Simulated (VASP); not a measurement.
# Te2Au (P-3m1) in VASP: single point with r2SCAN

Aim: the single point of Te2Au with r2SCAN.

All numbers are computed with VASP 6.6.1; they aren't measurements. Logs are shortened: lines on timing, memory, paths and dates and some standing lists are left out, and cuts for length are marked.

### Step 1. The cell of the first run

Symmetry: P-3m1, No. 164, trigonal system. Conventional cell: a = 4.078 Å, b = 4.078 Å, c = 5.000 Å, α = 90.00°, β = 90.00°, γ = 120.00°. Te (site symmetry 3m) has 3 Au at 2.77 Å and 6 Te at 3.13 to 3.76 Å within 3.8 Å. Au (site symmetry -3m) has 6 Te at 2.77 Å within 3.7 Å.

### Step 2. Single point, r2SCAN

POSCAR

```
Te2Au
1.0
    4.0780000000      0.0000000000      0.0000000000
   -2.0390000000      3.5316500000      0.0000000000
    0.0000000000      0.0000000000      5.0000000000
Te Au
2 1
Direct
    0.6666666667      0.3333333333      0.2932000000
    0.3333333333      0.6666666667      0.7068000000
    0.0000000000      0.0000000000      0.0000000000
```

INCAR.step1

```
SYSTEM = Te2Au
ALGO     = Normal         ! electronic algorithm
EDIFF    = 1E-5           ! SCF threshold, eV
ENCUT    = 550            ! plane-wave cutoff, eV
GGA      = PE             ! functional
GGA_COMPAT= .False.      
ISMEAR   = -1             ! smearing method
LASPH    = .True.         ! aspherical terms in the spheres
LCHARG   = .False.        ! write CHGCAR
LREAL    = .False.        ! projectors in reciprocal space
LWAVE    = .True.         ! write WAVECAR
NBANDS   = 18             ! bands
NELM     = 120            ! most SCF steps
PREC     = Accurate       ! precision mode
SIGMA    = 0.15           ! smearing width, eV
```

INCAR.step2

```
SYSTEM = Te2Au
ALGO     = Normal         ! electronic algorithm
EDIFF    = 1E-6           ! SCF threshold, eV
ENCUT    = 550            ! plane-wave cutoff, eV
GGA_COMPAT= .False.      
ISIF     = 2              ! what is computed and relaxed
ISMEAR   = -1             ! smearing method
ISTART   = 1            
LASPH    = .True.         ! aspherical terms in the spheres
LCHARG   = .True.         ! write CHGCAR
LELF     = .True.         ! ELF
LMIXTAU  = .True.       
LREAL    = .False.        ! projectors in reciprocal space
LVHAR    = .True.       
LWAVE    = .False.        ! write WAVECAR
METAGGA  = R2SCAN         ! meta-GGA
NBANDS   = 18             ! bands
NELM     = 120            ! most SCF steps
PREC     = Accurate       ! precision mode
SIGMA    = 0.15           ! smearing width, eV
```

KPOINTS

```
k-points
0
Gamma
  8 8 6
  0 0 0
```

Potentials or basis: VASP PAW PBE potentials, release 64 (Te, Au).

Command:

```sh
$ cat potpaw_PBE.64/Te/POTCAR potpaw_PBE.64/Au/POTCAR > POTCAR
$ cp INCAR.step1 INCAR
$ mpirun -np 1 vasp_std > vasp.out
$ cp INCAR.step2 INCAR
$ mpirun -np 1 vasp_std > vasp.out
```

OUTCAR:

```text
SYSTEM = Te2Au
   EDIFF = 1E-6
   ENCUT = 550
   ISIF = 2
   ISMEAR = -1
   ISTART = 1
   LASPH = .True.
   LREAL = .False.
   METAGGA = R2SCAN
   NELM = 120
   PREC = Accurate

 ion  position               nearest neighbor table
   1  0.667  0.333  0.293-   3 2.77   3 2.77   3 2.77   2 3.13   2 3.13   2 3.13
   2  0.333  0.667  0.707-   3 2.77   3 2.77   3 2.77   1 3.13   1 3.13   1 3.13
   3  0.000  0.000  0.000-   2 2.77   1 2.77   2 2.77   1 2.77   1 2.77   2 2.77

  LATTYP: Found a hexagonal cell.
 ALAT       =     4.0780000000
 C/A-ratio  =     1.2260912212

  Lattice vectors:

 A1 = (   4.0780000000,   0.0000000000,   0.0000000000)
 A2 = (  -2.0390000000,   3.5316500000,   0.0000000000)
 A3 = (   0.0000000000,   0.0000000000,   5.0000000000)

Analysis of symmetry for initial positions (statically):
=====================================================================
 Subroutine PRICEL returns:
 Original cell was already a primitive cell.

 Routine SETGRP: Setting up the symmetry group for a
 hexagonal supercell.

 Subroutine GETGRP returns: Found 12 space group operations
 (whereof 12 operations were pure point group operations)
 out of a pool of 24 trial point group operations.

The static configuration has the point symmetry D_3d.

Analysis of symmetry for dynamics (positions and initial velocities):
=====================================================================
 Subroutine PRICEL returns:
 Original cell was already a primitive cell.

 Routine SETGRP: Setting up the symmetry group for a
 hexagonal supercell.

 Subroutine GETGRP returns: Found 12 space group operations
 (whereof 12 operations were pure point group operations)
 out of a pool of 24 trial point group operations.

The dynamic configuration has the point symmetry D_3d.

 Subroutine INISYM returns: Found 12 space group operations
 (whereof 12 operations are pure point group operations),
 and found     1 'primitive' translations

----------------------------------------------------------------------------------------

                                     Primitive cell

  volume of cell :      72.0103

  direct lattice vectors                    reciprocal lattice vectors
     4.078000000  0.000000000  0.000000000     0.245218244  0.141576883  0.000000000
    -2.039000000  3.531650000  0.000000000     0.000000000  0.283153767  0.000000000
     0.000000000  0.000000000  5.000000000     0.000000000  0.000000000  0.200000000

  length of vectors
[... 79 lines left out ...]
   LNONCOLLINEAR =      F non collinear calculations
   LSORBIT =      F    spin-orbit coupling
   LASPH  =      T    aspherical Exc in radial PAW
   ENCUT  =  550.0 eV  40.42 Ry    6.36 a.u.   7.80  7.80  9.56*2*pi/ulx,y,z
   NELM   =    120;   NELMIN=  2; NELMDL=  0     # of ELM steps
   EDIFF  = 0.1E-05   stopping-criterion for ELM
   LREAL  =      F    real-space projection
   EDIFFG = 0.1E-04   stopping-criterion for IOM
   NSW    =      0    number of steps for IOM
   IBRION =     -1    ionic relax: 0-MD 1-quasi-New 2-CG
   NFREE  =      0    steps in history (QN), initial steepest desc. (CG)
   ISIF   =      2    stress and relaxation
   ISYM   =      2    0-nonsym 1-usesym 2-fastsym
   POTIM  = 0.5000    time-step for ionic-motion
   TEBEG  =    0.0;   TEEND  =   0.0 temperature during run
   PSTRESS=    0.0 pullay stress
   NELECT =      23.0000    total number of electrons
   NUPDOWN=      -1.0000    fix difference up-down
   EMIN   =  10.00;   EMAX   =-10.00  energy-range for DOS
   EFERMI =   0.00;   METHOD = LEGACY
   ISMEAR =    -1;   SIGMA  =   0.15  broadening in eV -4-tet -1-fermi 0-gaus
   EFERMI_NEDOS =   21; number of points for ismear=-14 and -15
   IALGO  =     38    algorithm
   IMIX   =      4    mixing-type and parameters
     AMIX     =   0.40;   BMIX     =  1.00
     AMIX_MAG =   1.60;   BMIX_MAG =  1.00
  volume/ion in A,a.u.               =      24.00       161.98
  Fermi-wavevector in a.u.,A,eV,Ry     =   1.119058  2.114712 17.038442  1.252290
  Thomas-Fermi vector in A             =   2.255694
   LORBIT       =      0    0 simple, 1 ext, 2 COOP (PROOUT), +10 PAW based schemes
   METAGGA = R2SCAN    functional components
   LHFCALC =     F    Hartree Fock is set to
   AEXX    =    0.0000 exact exchange contribution
   IVDW    =     0    specifies the selected vdW correction
   LEPSILON=     F    determine dielectric tensor
   LRPA    =     F    only Hartree local field effects (RPA)
 non-spin polarized calculation
  energy-cutoff  :      550.00
  volume of cell :       72.01
 maximum number of plane-waves:      2149
 NGX is ok and might be reduce to    32
   NGX = 15   NGY = 15   NGZ = 19

 number of electron      23.0000001 magnetization

 Free energy of the ion-electron system (eV)
  ---------------------------------------------------
  ext. energy  EPLUGINS =         0.00000000
  ---------------------------------------------------
  free energy    TOTEN  =      -101.49999200 eV

  energy without entropy =     -101.39662111  energy(sigma->0) =     -101.44830655

 E-fermi :   8.8192     XC(G=0): -11.3056

 val. band max:        8.7755616957   @ k =   0.2500   0.2500   0.0000
 cond. band min:       8.8395904554   @ k =   0.5000   0.0000   0.1667
 fundamental gap:      0.0640287597
 Fermi energy:         8.8191871355

 k-point     1 :       0.0000    0.0000    0.0000
  band No.  band energies     occupation
      1      -5.9539      2.00000
      2      -1.7011      2.00000
      3       1.5042      2.00000
      4       2.2961      2.00000
      5       2.2961      2.00000
      6       3.6191      2.00000
[... 481 lines left out ...]
      5       2.7365      2.00000
      6       3.3468      2.00000
[... 10 lines left out ...]
     17      16.7040      0.00000
     18      17.0030      0.00000

 [... further k-points ...]
[... 5 lines left out ...]
  --------------------------------------------------------------------------------------
  -------------------------------------------------------------------------------------
  Total        3.7156222      3.7156189      3.7220859     -0.0000000      0.0000000      0.0000000
  in kB       82.6698700     82.6697952     82.8136808     -0.0000000      0.0000000      0.0000000
  external PRESSURE =      82.7177820 kB  Pullay stress =       0.0000000 kB

 VOLUME and BASIS-vectors are now :
 -----------------------------------------------------------------------------
  energy-cutoff  :      550.00
  volume of cell :       72.01
      direct lattice vectors                 reciprocal lattice vectors
     4.078000000  0.000000000  0.000000000     0.245218244  0.141576883  0.000000000
    -2.039000000  3.531650000  0.000000000     0.000000000  0.283153767  0.000000000
     0.000000000  0.000000000  5.000000000     0.000000000  0.000000000  0.200000000

 POSITION                                       TOTAL-FORCE (eV/Angst)
 -----------------------------------------------------------------------------------
      2.03900      1.17722      1.46600        -0.000000      0.000000      0.045462
     -0.00000      2.35443      3.53400         0.000000     -0.000000     -0.045462
      0.00000      0.00000      0.00000         0.000000      0.000000      0.000000
 -----------------------------------------------------------------------------------
    total drift:                                0.000000      0.000000     -0.000000

  FREE ENERGIE OF THE ION-ELECTRON SYSTEM (eV)
  ---------------------------------------------------
  free  energy   TOTEN  =      -101.4999920021 eV

  energy  without entropy=     -101.3966211067  energy(sigma->0) =     -101.44830655
```

OSZICAR.step1:

```text
N       E                     dE             d eps       ncg     rms          rms(c)
DAV:   1     0.116261207442E+03    0.11626E+03   -0.10083E+04  1816   0.113E+03
DAV:   2    -0.520149953509E+01   -0.12146E+03   -0.11816E+03  2118   0.213E+02
DAV:   3    -0.101356355169E+02   -0.49341E+01   -0.48601E+01  2180   0.414E+01
DAV:   4    -0.101997446678E+02   -0.64109E-01   -0.64052E-01  2148   0.508E+00
DAV:   5    -0.102010338050E+02   -0.12891E-02   -0.12891E-02  2178   0.700E-01    0.154E+01
DAV:   6    -0.963105628852E+01    0.56998E+00   -0.36906E+00  1870   0.184E+01    0.112E+01
DAV:   7    -0.958199722522E+01    0.49059E-01   -0.33198E-01  1866   0.576E+00    0.485E+00
DAV:   8    -0.957679141207E+01    0.52058E-02   -0.25337E-02  2044   0.947E-01    0.102E+00
DAV:   9    -0.957520024980E+01    0.15912E-02   -0.56764E-03  1962   0.775E-01    0.220E-01
DAV:  10    -0.957524643651E+01   -0.46187E-04   -0.58814E-04  2150   0.151E-01    0.546E-02
DAV:  11    -0.957525267336E+01   -0.62368E-05   -0.29801E-05  1898   0.293E-02
   1 F= -.95752527E+01 E0= -.95208225E+01  d E =-.108860E+00
```

It took 4.4 min on 1 thread of Intel Xeon 8481C, shared host; peak memory 0.25 GiB.

Results:

- Free energy: -101.5000 eV
- Pressure: 8.3 GPa
- Largest force: 0.045 eV/Å
- Band gap on the k mesh: zero (an odd number of electrons rules out a gap without spin polarisation)

Forces on the atoms (eV/Å):
```
Te   0.000  0.000  0.045
Te   0.000  0.000 -0.045
Au   0.000  0.000  0.000
```

Caveat: the cell stands under pressure; the PAW data sets were made with another functional, which shifts forces and pressure a little; spin-orbit coupling is left out, which moves the levels of the heavy elements; an odd number of electrons without spin polarisation forces a metal; a magnetic or distorted state may lie lower.

The gap in the log of VASP goes by the Fermi energy; the results here count the filled bands.